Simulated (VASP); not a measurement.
# KLuS2 (R-3m) in VASP: further runs, part 2 of 2

VASP 6.6.1.

## 3. Single point, LDA (volume scaled by 0.98)

File INCAR:

```
SYSTEM = KLuS2
  ALGO = Normal
  EDIFF = 1E-6
  ENCUT = 520
  GGA = CA
  ISIF = 2
  ISMEAR = -1
  LASPH = .TRUE.
  LCHARG = .FALSE.
  LREAL = .FALSE.
  LWAVE = .FALSE.
  NBANDS = 31
  NELM = 100
  PREC = Accurate
  SIGMA = 0.01
```

File KPOINTS:

```
k-points
0
G
  7 7 7
  0 0 0
```

File POSCAR:

```
KLuS2
1.0
    1.9612491445      1.1323277215      7.2414001364
   -1.9612491445      1.1323277215      7.2414001364
    0.0000000000     -2.2646554430      7.2414001364
K Lu S
1 1 2
Direct
    0.0000000000      0.0000000000      0.0000000000
    0.5000000000      0.5000000000      0.5000000000
    0.2336900000      0.2336900000      0.2336900000
    0.7663100000      0.7663100000      0.7663100000
```

Potentials or basis: VASP PAW PBE potentials, release 64 (K_sv, Lu, S).

Run with:

```bash
> cat potpaw_PBE.64/K_sv/POTCAR potpaw_PBE.64/Lu/POTCAR potpaw_PBE.64/S/POTCAR > POTCAR
> mpirun -np 1 vasp_std > vasp.out
```

OUTCAR:

```text
SYSTEM = KLuS2
   EDIFF = 1E-6
   ENCUT = 520
   GGA = CA
   ISIF = 2
   ISMEAR = -1
   LASPH = .TRUE.
   LREAL = .FALSE.
   NELM = 100
   PREC = Accurate

 ion  position               nearest neighbor table
   1  0.000  0.000  0.000-   4 3.13   3 3.13   4 3.13   4 3.13   3 3.13   3 3.13
   2  0.500  0.500  0.500-   3 2.69   4 2.69   3 2.69   3 2.69   4 2.69   4 2.69
   3  0.234  0.234  0.234-   2 2.69   2 2.69   2 2.69   1 3.13   1 3.13   1 3.13
   4  0.766  0.766  0.766-   2 2.69   2 2.69   2 2.69   1 3.13   1 3.13   1 3.13

  LATTYP: Found a trigonal (rhomboedric) cell.
 ALAT       =     7.5872617070
 COS(alpha) =     0.8663634051

  Lattice vectors:

 A1 = (   1.9612491445,   1.1323277215,   7.2414001364)
 A2 = (  -1.9612491445,   1.1323277215,   7.2414001364)
 A3 = (   0.0000000000,  -2.2646554430,   7.2414001364)

Analysis of symmetry for initial positions (statically):
=====================================================================
 Subroutine PRICEL returns:
 Original cell was already a primitive cell.

 Routine SETGRP: Setting up the symmetry group for a
 trigonal (rhombohedral) supercell.

 Subroutine GETGRP returns: Found 12 space group operations
 (whereof 12 operations were pure point group operations)
 out of a pool of 12 trial point group operations.

The static configuration has the point symmetry D_3d.

Analysis of symmetry for dynamics (positions and initial velocities):
=====================================================================
 Subroutine PRICEL returns:
 Original cell was already a primitive cell.

 Routine SETGRP: Setting up the symmetry group for a
 trigonal (rhombohedral) supercell.

 Subroutine GETGRP returns: Found 12 space group operations
 (whereof 12 operations were pure point group operations)
 out of a pool of 12 trial point group operations.

The dynamic configuration has the point symmetry D_3d.

 Subroutine INISYM returns: Found 12 space group operations
 (whereof 12 operations are pure point group operations),
 and found     1 'primitive' translations

----------------------------------------------------------------------------------------

                                     Primitive cell

  volume of cell :      96.4892

  direct lattice vectors                    reciprocal lattice vectors
     1.961249144  1.132327722  7.241400136     0.254939563  0.147189425  0.046031614
    -1.961249144  1.132327722  7.241400136    -0.254939563  0.147189425  0.046031614
     0.000000000 -2.264655443  7.241400136     0.000000000 -0.294378851  0.046031614

  length of vectors
     7.587261707  7.587261707  7.587261707     0.297956066  0.297956066  0.297956066

  position of ions in fractional coordinates (direct lattice)
     0.000000000  0.000000000  0.000000000
     0.500000000  0.500000000  0.500000000
     0.233690000  0.233690000  0.233690000
     0.766310000  0.766310000  0.766310000

  ion indices of the primitive-cell ions
   primitive index   ion index
                 1           1
                 2           2
                 3           3
                 4           4

----------------------------------------------------------------------------------------

 KPOINTS: k-points

Automatic generation of k-mesh.
 Grid dimensions read from file:
 generate k-points for:    7    7    7

 Generating k-lattice:

  Cartesian coordinates                     Fractional coordinates (reciprocal lattice)
     0.036419938  0.021027061  0.006575945     0.142857143  0.000000000  0.000000000
    -0.036419938  0.021027061  0.006575945     0.000000000  0.142857143  0.000000000
     0.000000000 -0.042054122  0.006575945     0.000000000  0.000000000  0.142857143

  Length of vectors
     0.042565152  0.042565152  0.042565152

  Shift w.r.t. Gamma in fractional coordinates (k-lattice)
     0.000000000  0.000000000  0.000000000

 Subroutine IBZKPT returns following result:
 ===========================================

 Found     44 irreducible k-points:

 Following reciprocal coordinates:
            Coordinates               Weight
  0.000000  0.000000  0.000000      1.000000
  0.142857 -0.000000  0.000000      6.000000
  0.285714 -0.000000  0.000000      6.000000
  0.428571 -0.000000  0.000000      6.000000
  0.142857  0.142857  0.000000      6.000000
  0.285714  0.142857  0.000000     12.000000
[... 16 lines left out ...]
  0.285714  0.285714  0.142857      6.000000
  0.428571  0.285714  0.142857     12.000000
 [... further k-points ...]
   k-points           NKPTS =     44   k-points in BZ     NKDIM =     44   number of bands    NBANDS=     31
   number of dos      NEDOS =    301   number of ions     NIONS =      4
   total plane-waves  NPLWV = 175616
   dimension x,y,z NGX =    56 NGY =   56 NGZ =   56
   dimension x,y,z NGXF=   112 NGYF=  112 NGZF=  112
   ions per type =               1   1   2
   NGX,Y,Z   is equivalent  to a cutoff of  12.27, 12.27, 12.27 a.u.
   NGXF,Y,Z  is equivalent  to a cutoff of  24.54, 24.54, 24.54 a.u.
 SYSTEM =  KLuS2
   PREC   = accura    normal or accurate (medium, high low for compatibility)
   ISTART =      0    job   : 0-new  1-cont  2-samecut
   ICHARG =      2    charge: 1-file 2-atom 10-const
   ISPIN  =      1    spin polarized calculation?
   LNONCOLLINEAR =      F non collinear calculations
   LSORBIT =      F    spin-orbit coupling
   LASPH  =      T    aspherical Exc in radial PAW
   ENCUT  =  520.0 eV  38.22 Ry    6.18 a.u.  14.11 14.11 14.11*2*pi/ulx,y,z
   NELM   =    100;   NELMIN=  2; NELMDL= -5     # of ELM steps
   EDIFF  = 0.1E-05   stopping-criterion for ELM
   LREAL  =      F    real-space projection
   EDIFFG = 0.1E-04   stopping-criterion for IOM
   NSW    =      0    number of steps for IOM
   IBRION =     -1    ionic relax: 0-MD 1-quasi-New 2-CG
   NFREE  =      0    steps in history (QN), initial steepest desc. (CG)
   ISIF   =      2    stress and relaxation
   ISYM   =      2    0-nonsym 1-usesym 2-fastsym
   POTIM  = 0.5000    time-step for ionic-motion
   TEBEG  =    0.0;   TEEND  =   0.0 temperature during run
   PSTRESS=    0.0 pullay stress
   NELECT =      46.0000    total number of electrons
   NUPDOWN=      -1.0000    fix difference up-down
   EMIN   =  10.00;   EMAX   =-10.00  energy-range for DOS
   EFERMI =   0.00;   METHOD = LEGACY
   ISMEAR =    -1;   SIGMA  =   0.01  broadening in eV -4-tet -1-fermi 0-gaus
   EFERMI_NEDOS =   21; number of points for ismear=-14 and -15
   IALGO  =     38    algorithm
   IMIX   =      4    mixing-type and parameters
     AMIX     =   0.40;   BMIX     =  1.00
     AMIX_MAG =   1.60;   BMIX_MAG =  1.00
  volume/ion in A,a.u.               =      24.12       162.79
  Fermi-wavevector in a.u.,A,eV,Ry     =   1.278894  2.416759 22.253278  1.635570
  Thomas-Fermi vector in A             =   2.411411
   LORBIT       =      0    0 simple, 1 ext, 2 COOP (PROOUT), +10 PAW based schemes
   GGA     = CA    functional components
   LHFCALC =     F    Hartree Fock is set to
   AEXX    =    0.0000 exact exchange contribution
   IVDW    =     0    specifies the selected vdW correction
   LEPSILON=     F    determine dielectric tensor
   LRPA    =     F    only Hartree local field effects (RPA)
 non-spin polarized calculation
  energy-cutoff  :      520.00
  volume of cell :       96.49
 maximum number of plane-waves:      2631
   NGX = 29   NGY = 29   NGZ = 29

 number of electron      46.0000001 magnetization

 Free energy of the ion-electron system (eV)
  ---------------------------------------------------
  ext. energy  EPLUGINS =         0.00000000
  ---------------------------------------------------
  free energy    TOTEN  =       -23.46764095 eV

  energy without entropy =      -23.46764095  energy(sigma->0) =      -23.46764095

 E-fermi :   2.0510     XC(G=0):  -9.8412

 val. band max:        1.6701582776   @ k =   0.0000   0.0000   0.0000
 cond. band min:       3.7319386297   @ k =  -0.4286  -0.4286   0.1429
 fundamental gap:      2.0617803521
 Fermi energy:         2.0509583904

 k-point     1 :       0.0000    0.0000    0.0000
  band No.  band energies     occupation
      1     -53.0497      2.00000
      2     -27.0397      2.00000
      3     -23.9864      2.00000
      4     -23.8760      2.00000
      5     -23.8760      2.00000
      6     -11.0528      2.00000
[... 23 lines left out ...]
     30       7.2663      0.00000
     31       8.3510      0.00000
[... 751 lines left out ...]
      1     -53.0478      2.00000
      2     -27.0232      2.00000
      3     -23.9711      2.00000
      4     -23.9452      2.00000
      5     -23.8960      2.00000
      6     -10.9723      2.00000
[... 23 lines left out ...]
     30       8.1713      0.00000
     31       8.7283      0.00000

 [... further k-points ...]
[... 5 lines left out ...]
  --------------------------------------------------------------------------------------
  -------------------------------------------------------------------------------------
  Total       -1.4745452     -1.4745452     -1.4997754      0.0000000      0.0000000      0.0000000
  in kB      -24.4844277    -24.4844277    -24.9033689      0.0000000      0.0000000      0.0000000
  external PRESSURE =     -24.6240748 kB  Pullay stress =       0.0000000 kB

 VOLUME and BASIS-vectors are now :
 -----------------------------------------------------------------------------
  energy-cutoff  :      520.00
  volume of cell :       96.49
      direct lattice vectors                 reciprocal lattice vectors
     1.961249144  1.132327722  7.241400136     0.254939563  0.147189425  0.046031614
    -1.961249144  1.132327722  7.241400136    -0.254939563  0.147189425  0.046031614
     0.000000000 -2.264655443  7.241400136     0.000000000 -0.294378851  0.046031614

 POSITION                                       TOTAL-FORCE (eV/Angst)
 -----------------------------------------------------------------------------------
      0.00000      0.00000      0.00000         0.000000      0.000000     -0.000000
      0.00000      0.00000     10.86210        -0.000000     -0.000000     -0.000000
      0.00000      0.00000      5.07673         0.000000     -0.000000     -0.148225
      0.00000      0.00000     16.64747         0.000000      0.000000      0.148225
 -----------------------------------------------------------------------------------
    total drift:                               -0.000000     -0.000000      0.000000

  FREE ENERGIE OF THE ION-ELECTRON SYSTEM (eV)
  ---------------------------------------------------
  free  energy   TOTEN  =       -23.4676409496 eV

  energy  without entropy=      -23.4676409496  energy(sigma->0) =      -23.46764095
```

OSZICAR:

```text
N       E                     dE             d eps       ncg     rms          rms(c)
DAV:   1     0.324568056595E+03    0.32457E+03   -0.19479E+04  3988   0.395E+03
DAV:   2     0.164860284399E+02   -0.30808E+03   -0.29080E+03  3298   0.636E+02
DAV:   3    -0.215712398390E+02   -0.38057E+02   -0.37407E+02  3771   0.122E+02
DAV:   4    -0.244779475810E+02   -0.29067E+01   -0.28877E+01  4553   0.319E+01
DAV:   5    -0.245724053683E+02   -0.94458E-01   -0.94357E-01  3993   0.427E+00    0.859E+00
DAV:   6    -0.234662269345E+02    0.11062E+01   -0.17098E+00  4376   0.689E+01    0.535E+00
DAV:   7    -0.235037518127E+02   -0.37525E-01   -0.26877E+00  3753   0.768E+00    0.351E+00
DAV:   8    -0.234688897022E+02    0.34862E-01   -0.29085E-01  3776   0.616E+00    0.164E+00
DAV:   9    -0.234673251413E+02    0.15646E-02   -0.25115E-02  3952   0.177E+00    0.207E-01
DAV:  10    -0.234675620548E+02   -0.23691E-03   -0.28011E-03  4444   0.353E-01    0.133E-01
DAV:  11    -0.234676250653E+02   -0.63011E-04   -0.24575E-04  3767   0.931E-02    0.474E-02
DAV:  12    -0.234676397436E+02   -0.14678E-04   -0.42652E-05  4229   0.583E-02    0.112E-02
DAV:  13    -0.234676407409E+02   -0.99731E-06   -0.10049E-05  4091   0.246E-02    0.337E-03
DAV:  14    -0.234676409496E+02   -0.20870E-06   -0.11824E-06  2522   0.651E-03
   1 F= -.23467641E+02 E0= -.23467641E+02  d E =0.000000E+00
```

It took 7.3 min on 1 thread of Intel Xeon Platinum 8488C (Sapphire Rapids), shared host; peak memory 0.41 GiB.

Results:

```
Free energy            : -23.4676 eV
Pressure               : -2.5 GPa
Largest force          : 0.148 eV/Å
Band gap on the k mesh : 2.06 eV, indirect (least direct gap 2.90 eV)
```

Forces on the atoms (eV/Å):
```
K    0.000  0.000  0.000
Lu   0.000  0.000  0.000
S    0.000  0.000 -0.148
S    0.000  0.000  0.148
```

Caveat: the PAW data sets were made with another functional, which shifts forces and pressure a little; spin-orbit coupling is left out, which moves the levels of the heavy elements. A k mesh can miss the band edges.

## 4. Single point, LDA (volume scaled by 1.01)

File INCAR:

```
  PREC = Accurate
  ENCUT = 520
  EDIFF = 1E-6
  ISMEAR = -1
  SIGMA = 0.01
  LREAL = False
  LASPH = True
  NELM = 100
  ALGO = Normal
  ISIF = 2
  LWAVE = False
  LCHARG = False
  GGA = CA
  NBANDS = 31
```

File KPOINTS:

```
regular mesh
0
Gamma
  7 7 7
```

File POSCAR:

```
KLuS2
1.0
    1.9810610828      1.1437661495      7.3145505434
   -1.9810610828      1.1437661495      7.3145505434
    0.0000000000     -2.2875322988      7.3145505434
K Lu S
1 1 2
Direct
    0.0000000000      0.0000000000      0.0000000000
    0.5000000000      0.5000000000      0.5000000000
    0.2336900000      0.2336900000      0.2336900000
    0.7663100000      0.7663100000      0.7663100000
```

Run with:

```bash
> cat potpaw_PBE.64/K_sv/POTCAR potpaw_PBE.64/Lu/POTCAR potpaw_PBE.64/S/POTCAR > POTCAR
> mpirun -np 1 vasp_std > vasp.out
```

Wall time 9 min (1 thread of Intel Xeon Platinum 8488C (Sapphire Rapids), shared host); peak memory 0.45 GiB.

It converged, with:

```
Free energy            : -23.4081 eV
Pressure               : -4.0 GPa
Largest force          : 0.305 eV/Å
Band gap on the k mesh : 2.13 eV, indirect (least direct gap 2.95 eV)
```

Forces on the atoms (eV/Å):
```
K    0.000  0.000  0.000
Lu   0.000  0.000  0.000
S    0.000  0.000 -0.305
S    0.000  0.000  0.305
```

Levels at points of the mesh, in eV from the valence-band top:
```tsv
k point	band 20	band 21	band 22	band 23	band 24	band 25	band 26	band 27
(0.00, 0.00, 0.00)	-1.72	-0.34	0.00	0.00	3.26	3.51	3.51	3.52
```

Caveat: the PAW data sets were made with another functional, which shifts forces and pressure a little; spin-orbit coupling is left out, which moves the levels of the heavy elements. A k mesh can miss the band edges.

## 5. Single point, LDA (volume scaled by 1.04)

File INCAR:

```
PREC     = Accurate       # precision mode
ENCUT    = 520            # plane-wave cutoff, eV
EDIFF    = 1E-7           # SCF threshold, eV
ISMEAR   = -1             # smearing method
SIGMA    = 0.01           # smearing width, eV
LREAL    = F              # projectors in reciprocal space
LASPH    = T              # aspherical terms in the spheres
NELM     = 100            # most SCF steps
ALGO     = Normal         # electronic algorithm
ISIF     = 2              # what is computed and relaxed
LWAVE    = F              # write WAVECAR
LCHARG   = F              # write CHGCAR
GGA      = CA             # functional
NBANDS   = 31             # bands
```

KPOINTS is that of step 4.

File POSCAR:

```
KLuS2
1.0
    2.0004844889      1.1549802582      7.3862663964
   -2.0004844889      1.1549802582      7.3862663964
    0.0000000000     -2.3099605163      7.3862663964
K Lu S
1 1 2
Direct
    0.0000000000      0.0000000000      0.0000000000
    0.5000000000      0.5000000000      0.5000000000
    0.2336900000      0.2336900000      0.2336900000
    0.7663100000      0.7663100000      0.7663100000
```

Run with:

```bash
> cat potpaw_PBE.64/K_sv/POTCAR potpaw_PBE.64/Lu/POTCAR potpaw_PBE.64/S/POTCAR > POTCAR
> mpirun -np 1 vasp_std > vasp.out
```

Wall time 10 min (1 thread of Intel Xeon Platinum 8488C (Sapphire Rapids), shared host); peak memory 0.47 GiB.

Results (log left out):

```yaml
Free_energy: -23.3216 eV
Pressure: -5.4 GPa
Largest_force: 0.446 eV/Å
Band_gap_on_the_k_mesh: 2.18 eV, indirect (least direct gap 2.98 eV)
```

Forces on the atoms (eV/Å):
```
K    0.000  0.000  0.000
Lu   0.000  0.000  0.000
S    0.000  0.000 -0.446
S    0.000  0.000  0.446
```

Levels at points of the mesh, in eV from the valence-band top:
| k point | band 19 | band 20 | band 21 | band 22 | band 23 | band 24 | band 25 | band 26 | band 27 | band 28 |
| --- | --- | --- | --- | --- | --- | --- | --- | --- | --- | --- |
| (0.00, 0.00, 0.00) | -1.64 | -1.64 | -0.33 | 0.00 | 0.00 | 3.15 | 3.49 | 3.52 | 3.52 | 5.33 |

Caveat: the PAW data sets were made with another functional, which shifts forces and pressure a little; spin-orbit coupling is left out, which moves the levels of the heavy elements.

## 6. The runs side by side

| cell | gap on the mesh (eV) | pressure (GPa) | largest force (eV/Å) |
| --- | --- | --- | --- |
| a = 7.483 Å, angles 30.0°, 4 atoms | 1.96 | 0.1 | 0.09 |
| a = 7.587 Å, angles 30.0°, 4 atoms | 2.06 | -2.5 | 0.15 |
| a = 7.664 Å, angles 30.0°, 4 atoms | 2.13 | -4.0 | 0.30 |
| a = 7.739 Å, angles 30.0°, 4 atoms | 2.18 | -5.4 | 0.45 |

Alike in all rows: task single point; level LDA; potentials or basis VASP PAW PBE potentials, release 64 (K_sv, Lu, S); no spin polarisation; k mesh 7 × 7 × 7; cutoff (eV) 520; smearing fermi-dirac 0.01 eV.

Caveats: the PAW data sets were made with another functional, which shifts forces and pressure a little; spin-orbit coupling is left out, which moves the levels of the heavy elements.

Absolute energies hang on the potentials; compare differences alone.
